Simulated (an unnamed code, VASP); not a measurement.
## Cross-check of HfSeS between VASP and the unnamed code

Wanted: the spread between two codes on one cell, functional and k mesh. Of the first pair: The cell is taken from a series of runs on this material, whose earlier steps may have relaxed, scaled, displaced or heated it; both programs get it as it stands.

Method: plane waves, with VASP 6.6.1 beside it; PBEsol with D4, in the unnamed code.

## Step 1: The structure

The structure is trigonal, space group P3m1 (No. 156). The conventional cell has a = 3.625 Å, b = 3.625 Å, c = 5.874 Å, α = 90.00°, β = 90.00°, γ = 120.00°. Nearest to Hf lie 3 S at 2.52 Å and 3 Se at 2.65 Å. Se has 3 Hf at 2.65 Å nearest. Nearest to S lie 3 Hf at 2.52 Å. Farther neighbours and most contacts between anions are not listed.

As a file:

```xyz
3
Lattice="3.6245 0.0000 0.0000 -1.8123 3.1389 0.0000 0.0000 0.0000 5.8735" Properties=species:S:1:pos:R:3 pbc="T T T"
Hf    0.0000    0.0000    5.7986
Se    0.0000    2.0926    1.5545
S     1.8123    1.0463    4.3940
```

## Step 2: VASP: relaxation of cell and atoms, PBEsol with D4, pair 1

The relaxed volume is the usual yardstick between codes: in a stiff, nearly cubic crystal its relative difference is about their pressure difference at one cell divided by the bulk modulus.

Lines of VASP's logs that name or quote its potential files are left out.

Contents of INCAR:

```
SYSTEM = HfSeS
PREC = Accurate
ENCUT = 500
EDIFF = 1E-07
NELM = 120
ISMEAR = 0
SIGMA = 0.01
LREAL = .FALSE.
ALGO = Normal
GGA = PS
IVDW = 13
NBANDS = 17
LASPH = .TRUE.
LORBIT = 11
LWAVE = .FALSE.
LCHARG = .FALSE.
ISIF = 3
IBRION = 2
NSW = 80
EDIFFG = -0.005
GGA_COMPAT = .FALSE.
NELMIN = 4
EFERMI = MIDGAP
KPAR = 2
```

Contents of POSCAR:

```
HfSeS
1.0
    3.6245330000      0.0000000000      0.0000000000
   -1.8122660000      3.1389380000      0.0000000000
    0.0000000000      0.0000000000      5.8735380000
Hf Se S
1 1 1
Direct
    0.0000000000      0.0000000000      0.9872429531
    0.3333331883      0.6666665605      0.2646622870
    0.6666668117      0.3333334395      0.7480949302
```

Contents of KPOINTS:

```
Automatic mesh
0
Gamma
12 12 6
0 0 0
```

Potentials, in the order of the species: Hf_pv, Se and S (PBE family, release 64).

Started as:

```
$ mpirun -np 2 vasp_std
```

Numbers of over 12 decimals in the logs are rounded to 6 here.

The program printed:

```text
[banner, memory and clock lines left out]
running    2 mpi-ranks, on    1 nodes
 distrk:  each k-point on    1 cores,    2 groups
 distr:  one band on    1 cores,    1 groups

 POSCAR found type information on POSCAR HfSeS
 POSCAR found :  3 types and       3 ions
|                                                                             |
|               ----> ADVICE to this user running VASP <----                  |
|                                                                             |
|     You enforced a specific xc type in the INCAR file but a different       |
|     [... a line on the potential file left out ...]
|     I HOPE YOU KNOW WHAT YOU ARE DOING!                                     |
|                                                                             |

 LDA part: xc-table for (Slater+PW92), standard interpolation
 POSCAR, INCAR and KPOINTS ok, starting setup
 FFT: planning ... GRIDC
 FFT: planning ... GRID_SOFT
 FFT: planning ... GRID
 WAVECAR not read
 entering main loop
       N       E                     dE             d eps       ncg     rms          rms(c)
DAV:   1     0.862547468055E+02    0.86255E+02   -0.10637E+04  3400   0.112E+03
DAV:   2    -0.196688479375E+02   -0.10592E+03   -0.10303E+03  4521   0.235E+02
DAV:   3    -0.244713485083E+02   -0.48025E+01   -0.47878E+01  4514   0.434E+01
DAV:   4    -0.245203116831E+02   -0.48963E-01   -0.48938E-01  4689   0.513E+00
DAV:   5    -0.245211473348E+02   -0.83565E-03   -0.83546E-03  4651   0.616E-01    0.509E+01
DAV:   6    -0.232367626354E+02    0.12844E+01   -0.36046E+00  3943   0.913E+00    0.366E+01
DAV:   7    -0.231707601939E+02    0.66002E-01   -0.13929E+00  4449   0.688E+00    0.301E+00
DAV:   8    -0.231264814601E+02    0.44279E-01   -0.17725E-01  3935   0.256E+00    0.170E+00
DAV:   9    -0.231225996422E+02    0.38818E-02   -0.28913E-02  4529   0.979E-01    0.499E-01
DAV:  10    -0.231227594995E+02   -0.15986E-03   -0.25809E-03  4175   0.283E-01    0.241E-01
DAV:  11    -0.231228021592E+02   -0.42660E-04   -0.17636E-04  4591   0.847E-02    0.238E-01
DAV:  12    -0.231227759375E+02    0.26222E-04   -0.76928E-05  3996   0.488E-02    0.373E-02
DAV:  13    -0.231227762809E+02   -0.34345E-06   -0.79557E-06  4635   0.162E-02    0.991E-03
DAV:  14    -0.231227762332E+02    0.47713E-07   -0.34367E-07  4332   0.376E-03
   1 F= -.23647839E+02 E0= -.23647839E+02  d E =-.236478E+02
[...]
2 F= -.23647652E+02 E0= -.23647652E+02  d E =0.186807E-03
[...]
3 F= -.23648068E+02 E0= -.23648068E+02  d E =-.228961E-03
[...]
4 F= -.23648068E+02 E0= -.23648068E+02  d E =-.228938E-03
 curvature:  -0.21 expect dE=-0.142E-05 dE for cont linesearch -0.134E-07
 ZBRENT: accuracy reached
 trial: gam=-0.00141 g(F)=  0.311E-05 g(S)=  0.358E-05 ort = 0.820E-05 (trialstep = 0.884E+00)
 search vector abs. value=  0.668E-05
 bond charge predicted
       N       E                     dE             d eps       ncg     rms          rms(c)
DAV:   1    -0.231216001435E+02    0.18245E-04   -0.45285E-04  3408   0.151E-01    0.213E-02
DAV:   2    -0.231215982558E+02    0.18877E-05   -0.31203E-05  4397   0.373E-02    0.786E-03
DAV:   3    -0.231215978222E+02    0.43358E-06   -0.13287E-06  4370   0.787E-03    0.577E-03
DAV:   4    -0.231215976671E+02    0.15506E-06   -0.21416E-07  3305   0.287E-03    0.257E-03
DAV:   5    -0.231215976311E+02    0.36077E-07   -0.83620E-08  1913   0.196E-03
   5 F= -.23648071E+02 E0= -.23648071E+02  d E =-.275938E-05
 trial-energy change:   -0.000003  1 .order   -0.000003   -0.000006   -0.000001
 step:   1.0451(harm=  1.0451)  dis= 0.00025  next Energy=   -23.648071 (dE=-0.349E-05)
 reached required accuracy - stopping structural energy minimisation
```

OUTCAR, selected parts (step 2):

```text
ion  position               nearest neighbor table
   1  0.000  0.000  0.987-   3 2.52   3 2.52   3 2.52   2 2.65   2 2.65   2 2.65
   2  0.333  0.667  0.265-   1 2.65   1 2.65   1 2.65
   3  0.667  0.333  0.748-   1 2.52   1 2.52   1 2.52

  LATTYP: Found a hexagonal cell.
 ALAT       =     3.6245330000
 C/A-ratio  =     1.6204951093

 Subroutine GETGRP returns: Found  6 space group operations
 (whereof  6 operations were pure point group operations)

The static configuration has the point symmetry C_3v.

 Found    100 irreducible k-points:

   k-points           NKPTS =    100   k-points in BZ     NKDIM =    100   number of bands    NBANDS=     17

   dimension x,y,z NGX =    28 NGY =   28 NGZ =   48
   dimension x,y,z NGXF=    56 NGYF=   56 NGZF=   96

   ENCUT  =  500.0 eV  36.75 Ry    6.06 a.u.   6.61  6.61 10.71*2*pi/ulx,y,z

   NELECT =      22.0000    total number of electrons

 k-points in reciprocal lattice and weights: Automatic mesh
   0.00000000  0.00000000  0.00000000       0.001
   0.08333333  0.00000000  0.00000000       0.007
   0.16666667  0.00000000  0.00000000       0.007
   0.25000000  0.00000000  0.00000000       0.007
   0.33333333  0.00000000  0.00000000       0.007
   0.41666667  0.00000000  0.00000000       0.007
   0.50000000  0.00000000  0.00000000       0.003
   0.08333333  0.08333333  0.00000000       0.007
   0.16666667  0.08333333  0.00000000       0.014
[...]
0.33333333  0.25000000  0.50000000       0.014
   0.33333333  0.33333333  0.50000000       0.002

 average (electrostatic) potential at core
       1 -38.5596       2 -53.4732       3 -87.2665

 E-fermi :   4.1071

 k-point     1 :       0.0000    0.0000    0.0000
  band No.  band energies     occupation
    ...
      7       0.8611      2.00000
      8       0.8611      2.00000
      9       3.8024      2.00000
     10       3.9264      2.00000
     11       3.9264      2.00000
     12       5.4126      0.00000
     13       5.4126      0.00000
     14       5.7918      0.00000
     15       8.5788      0.00000
     16       8.7461      0.00000
    ...

 k-point     2 :       0.0833    0.0000    0.0000
  band No.  band energies     occupation
    ...
      7       0.7360      2.00000
      8       0.8977      2.00000
      9       3.2536      2.00000
     10       3.6592      2.00000
     11       3.7864      2.00000
     12       5.4244      0.00000
     13       5.7006      0.00000
     14       5.9608      0.00000
     15       8.3753      0.00000
     16       8.7468      0.00000
    ...

 k-point     3 :       0.1667    0.0000    0.0000
  band No.  band energies     occupation
    ...
      7       0.4621      2.00000
      8       0.9861      2.00000
      9       2.0555      2.00000
     10       3.1971      2.00000
     11       3.5662      2.00000
     12       5.2057      0.00000
     13       6.2023      0.00000
     14       6.3074      0.00000
     15       8.4881      0.00000
     16       8.8457      0.00000
    ...

  DFT-D4 for vdW energy calculation

  Edisp (eV):   -0.52647

  Total      -0.00371    -0.00371     0.00297    -0.00000     0.00000     0.00000
  in kB      -0.08911    -0.08911     0.07147    -0.00000     0.00000     0.00000
  external pressure =       -0.04 kB  Pullay stress =        0.00 kB

  energy-cutoff  :      500.00
  volume of cell :       66.64
      direct lattice vectors                 reciprocal lattice vectors
     3.620679253 -0.000000001  0.000000000     0.276191270  0.159459042 -0.000000000
    -1.810339127  3.135600556 -0.000000000     0.000000000  0.318918173 -0.000000000
     0.000000000 -0.000000000  5.869561217    -0.000000000 -0.000000000  0.170370486

 POSITION                                       TOTAL-FORCE (eV/Angst)
 -----------------------------------------------------------------------------------
     -1.81034      3.13560      5.79423         0.000000      0.000000      0.000741
     -0.00000      2.09040      1.55294         0.000000      0.000000     -0.000390
      1.81034      1.04520      4.39195        -0.000000     -0.000000     -0.000351
 -----------------------------------------------------------------------------------
    total drift:                               -0.000054     -0.000052      0.000287

  FREE ENERGIE OF THE ION-ELECTRON SYSTEM (eV)
  ---------------------------------------------------
  free  energy   TOTEN  =       -23.6480706833 eV

  energy  without entropy=      -23.6480706833  energy(sigma->0) =      -23.64807068

 reached required accuracy - stopping structural energy minimisation

 total charge
# of ion       s       p       d       tot
------------------------------------------
    1        0.315   6.531   1.505   8.351
    2        1.466   2.405   0.035   3.906
    3        1.337   2.412   0.000   3.749
--------------------------------------------------
tot          3.118  11.349   1.541  16.007

[... 3 further parts left out ...]
```

Harder data sets than Hf_pv exist (the GW ones), and pressures, volumes and forces can shift noticeably with them. The run keeps the 6 symmetry operations of its start, so it cannot find a distortion of lower symmetry.

## Step 3: unnamed code: relaxation of cell and atoms, PBEsol with D4, pair 1

The unnamed code runs on its default PAW (the set named soft_2) files.

The same cell, functional and mesh now go to the unnamed code, which takes its cutoff from its data sets.

Contents of input.yaml:

```yaml
crystal:
  lattice:
    - [3.6245334491, -2.826e-07, 0.0]
    - [-1.8122664798, 3.1389381851, 0.0]
    - [0.0, 0.0, 5.8735382693]
  atoms:
    - { symbol: Hf, position: [0.0, 0.0, 0.9872428838] }
    - { symbol: Se, position: [0.3333333333, 0.6666666667, 0.2646622925] }
    - { symbol: S, position: [0.6666666667, 0.3333333333, 0.7480948238] }
kpoints:
  mp_grid: { grid: [12, 12, 6] }
hamiltonian:
  xc: pbesol
  dispersion: d4
scf:
  occupations: { method: fixed }
output:
  forces: true
  stress: true
  eigenvalues: true
relax:
  adjacent_minimum: "off"
  f_tol: 0.001
  max_steps: 60
  cell: { stress_tol: 0.01 }
```

Started as:

```
$ dft run input.yaml --threads 2 --pin off --max-ram 5120MiB --backend cpu --events-out ev --progress --plain --runs-dir out
```

The program printed:

```text
Engine: dft, x86_64-unknown-linux-gnu
Pseudopotentials: kind: paw
Pseudopotential: Hf, paw, valence charge 26, recommended cutoff 420 eV (normal), Hf.paw
Pseudopotential: Se, paw, valence charge 16, recommended cutoff 420 eV (normal), Se.paw
Pseudopotential: S, paw, valence charge 6, recommended cutoff 420 eV (normal), S.paw
Functional definition: PBEsol
  exchange = pbesol_x
  correlation = pbesol_c
Crystal: 3 atoms, lattice volume = 66.824 Å³
Basis set: ecut = 420 eV, 1303 PW (Γ), exchange–correlation on 50×50×80 points (8 copies of the dense FFT grid, shifted against one another)
Bands: 29, of which v1, the nominal top of the filled ones, is band 24 counted from 1 (23 counted from 0)
Symmetry: 6 space group operations
Space group: P3m1 (ITA 156), of the structure as read, at distance tolerance 4.1e-5 Å
k-points: 100 of 864 (time reversal used)
Non-local potential: Hf, projectors of the file, l = 0: 3, l = 1: 2, l = 2: 2, l = 3: 3
Non-local potential: Se, projectors of the file, l = 0: 2, l = 1: 2, l = 2: 3, l = 3: 1
Non-local potential: S, projectors of the file, l = 0: 2, l = 1: 2, l = 2: 2
PAW form: soft (Blöchl's): semilocal exchange-correlation on the pseudo side does not see the compensation charge
PAW frozen core: Hf, regenerated for the run's functional, and the local potential with it (the file was generated under x = pbe(κ = 0.804, μ = 0.219515), c = pbe(β = 0.066725))
PAW frozen core: Se, regenerated for the run's functional, and the local potential with it (the file was generated under x = pbe(κ = 0.804, μ = 0.219515), c = pbe(β = 0.066725))
PAW frozen core: S, regenerated for the run's functional, and the local potential with it (the file was generated under x = pbe(κ = 0.804, μ = 0.219515), c = pbe(β = 0.066725))
PAW one-centre angular grid: Hf, 590 points (default); XC on 64 Gauss nodes
PAW one-centre angular grid: Se, 590 points (default); XC on 64 Gauss nodes
PAW one-centre angular grid: S, 110 points (default); XC on 64 Gauss nodes
Initial density: superposition of atomic densities (neutral atoms: chi_scale 0, normalization atom), corrected by the library's trained network
Initial wavefunctions: pseudopotential atomic-orbital guess
Functional: x = pbesol(κ = 0.804, μ = 0.123457), c = pbesol(β = 0.046)
SCF iter   1: F=—  HF=-21912.009795 eV  |F-HF|=—  |Δ(HF+E_count)|=         —  Δρ=4.55e-3  dr2=2.63e-2  ethr=1.77e-3  ⟨swp⟩=4.8  Hψ=9556  notcnv=0  defer=261
preconditioner: auto → Resta (q_TF=auto, 2.582 Å⁻¹)  ε∞=5.2  [insulator: Δε(μ)=0.315 eV  Ē_g=12.076 eV  n_scr=22 (ndim 8)  ℏωp=24.9 eV  f_vac=0.058  ε∞_Penn≈5.2]
SCF iter   2: F=—  HF=-21912.004469 eV  |F-HF|=—  |Δ(HF+E_count)|=   5.33e-3  Δρ=1.62e-3  dr2=2.30e-3  ethr=5.49e-5  ⟨swp⟩=2.0  Hψ=4412  notcnv=0  defer=300
SCF iter   3: F=—  HF=-21912.004302 eV  |F-HF|=—  |Δ(HF+E_count)|=   1.66e-4  Δρ=6.68e-4  dr2=3.15e-4  ethr=4.79e-6  ⟨swp⟩=2.2  Hψ=4372  notcnv=0  defer=300
SCF iter   4: F=—  HF=-21912.004368 eV  |F-HF|=—  |Δ(HF+E_count)|=   6.56e-5  Δρ=2.63e-4  dr2=7.41e-5  ethr=6.57e-7  ⟨swp⟩=2.0  Hψ=5173  notcnv=0  defer=212
SCF iter   5: F=—  HF=-21912.004372 eV  |F-HF|=—  |Δ(HF+E_count)|=   4.03e-6  Δρ=9.03e-5  dr2=5.93e-6  ethr=1.54e-7  ⟨swp⟩=2.0  Hψ=5200  notcnv=0  defer=100
SCF iter   6: F=—  HF=-21912.004377 eV  |F-HF|=—  |Δ(HF+E_count)|=   5.23e-6  Δρ=4.12e-5  dr2=1.32e-6  ethr=1.23e-8  ⟨swp⟩=2.0  Hψ=5094  notcnv=0  defer=101
SCF iter   7: F=—  HF=-21912.004379 eV  |F-HF|=—  |Δ(HF+E_count)|=   1.69e-6  Δρ=1.14e-5  dr2=1.21e-7  ethr=2.75e-9  ⟨swp⟩=2.0  Hψ=5093  notcnv=0  defer=103
SCF iter   8: F=-21912.004379 eV  HF=-21912.004379 eV  |F-HF|=9.71e-9  |Δ(HF+E_count)|=   1.54e-7  Δρ=3.23e-6  dr2=1.02e-8  ethr=2.08e-10  ⟨swp⟩=9.6  Hψ=13253  notcnv=0
SCF 1 converged in 8 iterations: F = -21912.004379 eV  dr2 = 1.02e-8
  greatest PAW one-centre occupation: 1.000 electrons in one spin orbital (limit 2), on the Se atom at site 1 (counted from 0), in its partial waves of l = 2
relax step   1: F+E_penalty+E_count = -21912.00437888 eV  Δ(F+E_penalty+E_count) = +0.000e0 eV  max|allowed force component| = 1.221e-4 eV/Å  Δτ_max = 0.0000 Å  P = -0.001 GPa  Ω = 66.824 Å³  (8 SCF iters, dr2 threshold 1.00e-7 eV, accepted)
Initial density: handed on by an earlier stage of this run
Initial wavefunctions: pseudopotential atomic-orbital guess (no wavefunctions were taken with the density)
iter 1 solved again at ethr=1.37e-7 eV; its pass at ethr=3.10e-3 eV (dr2=6.59e-5 eV) is discarded
SCF iter   1: F=—  HF=-21912.004355 eV  |F-HF|=—  |Δ(HF+E_count)|=         —  Δρ=3.28e-6  dr2=9.88e-9  ethr=1.37e-7  ⟨swp⟩=3.0  Hψ=17264  notcnv=0  defer=300
eigensolver tolerance schedule: the retry pair's looser diagonalisation over-reported the residual by 6665.34 of it (diagonalisation noise at 0.42 of the residual, at the tolerance the schedule requests for it); recorded, not acted on — ethr = c·dr2/N_el stays at c = 1.0e-1
preconditioner: auto → Resta (q_TF=auto, 2.582 Å⁻¹)  ε∞=5.2  [insulator: Δε(μ)=0.353 eV  Ē_g=12.092 eV  n_scr=22 (ndim 8)  ℏωp=24.9 eV  f_vac=0.050  ε∞_Penn≈5.2]
SCF iter   2: F=—  HF=-21912.004379 eV  |F-HF|=—  |Δ(HF+E_count)|=   2.36e-5  Δρ=2.42e-6  dr2=5.42e-9  ethr=2.06e-11  ⟨swp⟩=3.0  Hψ=6979  notcnv=0  defer=103
SCF iter   3: F=—  HF=-21912.004379 eV  |F-HF|=—  |Δ(HF+E_count)|=   5.30e-9  Δρ=1.19e-6  dr2=1.52e-9  ethr=1.13e-11  ⟨swp⟩=2.0  Hψ=4173  notcnv=0  defer=103
SCF iter   4: F=—  HF=-21912.004379 eV  |F-HF|=—  |Δ(HF+E_count)|=   2.01e-9  Δρ=4.12e-7  dr2=3.35e-10  ethr=3.17e-12  ⟨swp⟩=2.0  Hψ=4300  notcnv=0  defer=103
SCF iter   5: F=—  HF=-21912.004379 eV  |F-HF|=—  |Δ(HF+E_count)|=  3.64e-11  Δρ=2.47e-7  dr2=8.00e-11  ethr=1.00e-12  ⟨swp⟩=2.5  Hψ=4044  notcnv=0  defer=103
SCF iter   6: F=—  HF=-21912.004379 eV  |F-HF|=—  |Δ(HF+E_count)|=  1.82e-11  Δρ=5.87e-8  dr2=3.31e-12  ethr=1.00e-12  ⟨swp⟩=1.3  Hψ=2826  notcnv=0  defer=103
SCF iter   7: F=-21912.004379 eV  HF=-21912.004379 eV  |F-HF|=0.00e0  |Δ(HF+E_count)|=  3.64e-12  Δρ=2.09e-8  dr2=3.60e-13  ethr=1.00e-12  ⟨swp⟩=10.5  Hψ=15546  notcnv=0
SCF 2 converged in 7 iterations: F = -21912.004379 eV  dr2 = 3.60e-13
relax step   2: F+E_penalty+E_count = -21912.00437888 eV  Δ(F+E_penalty+E_count) = -3.227e-9 eV  max|allowed force component| = 1.263e-4 eV/Å  Δτ_max = 0.0000 Å  P = -0.001 GPa  Ω = 66.824 Å³  stress off target by 1.03e-3 GPa  SCF on the basis re-selected at this cell (its energy is not comparable with the rows above)  (7 SCF iters)
basis re-selected at this cell: Δ(F+E_penalty+E_count) = -3.227e-9 eV, ΔP = +0.000 GPa vs the last step (what re-selecting the basis moved, of the pressure what is left beyond the Pulay correction that the steps carried, after the strain that the cell walked since its last selection, with what the two solves' SCF thresholds leave and, on support functions, any second-order correction that the steps lacked; it is no m [...]
SCF converged after 7 iterations
Free energy (F): -21912.004379 eV
Harris-Foulkes:  -21912.004379 eV  (|F-HF|=0.00e0)
Internal energy: -21912.004379 eV  (E = F + TS)
E sigma→0 (E₀):  -21912.004379 eV
Fermi energy:    11.015035 eV
--- Per-component energies (eV) ---
  E_band       = -508.116505
  E_kinetic    = 648.351903
  E_local      = -9960.507103  (includes V_loc(G=0)·N_el)
  E_nonlocal   = -1802.643548
  E_hartree    = 4711.861175
  E_xc         = -497.645070
  E_vxc        = -452.080256  (∫ρ·V_xc dr)
  E_paw        = -9258.165305  (= ΣΔE_a)
  E_vpaw       = 1635.040718  (= ΣTr[D̂ρ^β])
  E_aug_tail   = -0.000575  (compensation charges beyond the density's cutoff)
  E_ewald      = -5755.051835
  E_disp       = -0.525513  (pairwise vdW)
  E_core_change = 2.321491  (= ΣΔE_core)
  E_smearing   = -0.000000  (= −TS)
  E_closure    = -0.000000  (closes the sum)
  Σ components = -21912.004379   (vs F -21912.004379, Δ=0.00e0)
--- Forces (eV/Å), atoms counted from 1 ---
  atom   1  Hf     0.00000000     0.00000000     0.00004230
  atom   2  Se     0.00000000    -0.00000000    -0.00012607
  atom   3  S     -0.00000000     0.00000000     0.00008440
  max |Σ_I F_I| component: 6.22e-7 eV/Å
--- Stress (GPa, compression-positive) ---
       -0.001034      -0.000000      -0.000000
       -0.000000      -0.001034       0.000000
       -0.000000       0.000000      -0.000869
  P = ⅓ Tr σ = -0.0010 GPa (-0.010 kbar)
--- Band table (eV; the first three rows and the last of 100) ---
  k-point 0: bands = [... 20 lower, 7.9435, 10.8977, 11.0150, 11.0150, 12.4865, 12.4865, 12.8678, 15.6307, ... 1 higher]
  k-point 1: bands = [... 20 lower, 7.9575, 10.2903, 10.9584, 10.9584, 12.4727, 12.4727, 13.0550, 15.9385, ... 1 higher]
  k-point 2: bands = [... 20 lower, 7.9864, 9.1860, 10.8490, 10.8490, 12.4446, 12.4446, 13.2087, 16.2487, ... 1 higher]
  k-point 99: bands = [... 20 lower, 6.8314, 8.1416, 8.8101, 8.8294, 13.3349, 13.5789, 13.6725, 16.7543, ... 1 higher]
--- Relaxed structure (1 steps of the walk, 1 accepted, 1 SCFs on fresh bases) ---
  F+E_penalty+E_count = -21912.00437888 eV   max|allowed force component| = 1.263e-4 eV/Å   (the final SCF, on the basis selected at the relaxed cell)
  cell:  # Å, volume = 66.8243 Å³
    - [3.624533, -2.8260647839828537e-7, 0.0]
    - [-1.812266, 3.138938, 0.0]
    - [0.0, 0.0, 5.8735382693]
  atoms:
    - { symbol: Hf, position: [0.0, 0.0, 0.987243] }
    - { symbol: Se, position: [0.333333, 0.666667, 0.264662] }
    - { symbol: S, position: [0.666667, 0.333333, 0.748095] }
```

It took 13 s on 2 threads of Intel Xeon Platinum 8488C (Sapphire Rapids), shared host; peak memory 0.52 GiB.

## Step 4: Differences

Known differences besides the potentials themselves: fixed occupations in the unnamed code, narrow Gaussian smearing in VASP; the data sets hold 48 valence electrons in the unnamed code (on its default PAW (the set named soft_2) files) and 22 in VASP; the cutoff is 420 eV in the unnamed code and 500 eV in VASP; the unnamed code makes its cores anew for this functional, VASP keeps those of its PBE data sets; the unnamed code adds a Pulay correction to the stress that steers its cell, VASP none. Total energies have different zeros and are not compared.

The two programs side by side:

```tsv
quantity	unnamed code	VASP	difference
volume (Å³)	66.82	66.64	+0.28 %
edge a after relaxation, in the typed setting (Å)	3.624	3.621	+0.10 %
edge c after relaxation, in the typed setting (Å)	5.873	5.870	+0.07 %
```

(Continued in part 2 of 2.)

[Lines on the potential files, build, host, timing and source positions are cut from VASP's logs without a mark.]

[Logs are printed without paths, hosts, clocks, repeated set-up lines and the standing remarks that a program may print on its own settings, such as how far it seeks lower states.]

[Hosts, paths, dates, database ids (printed as entryN), source tags and the programs' standing remarks are cut or masked in the printed files.]

[VASP runs that did not converge can be left out without a line of their own.]
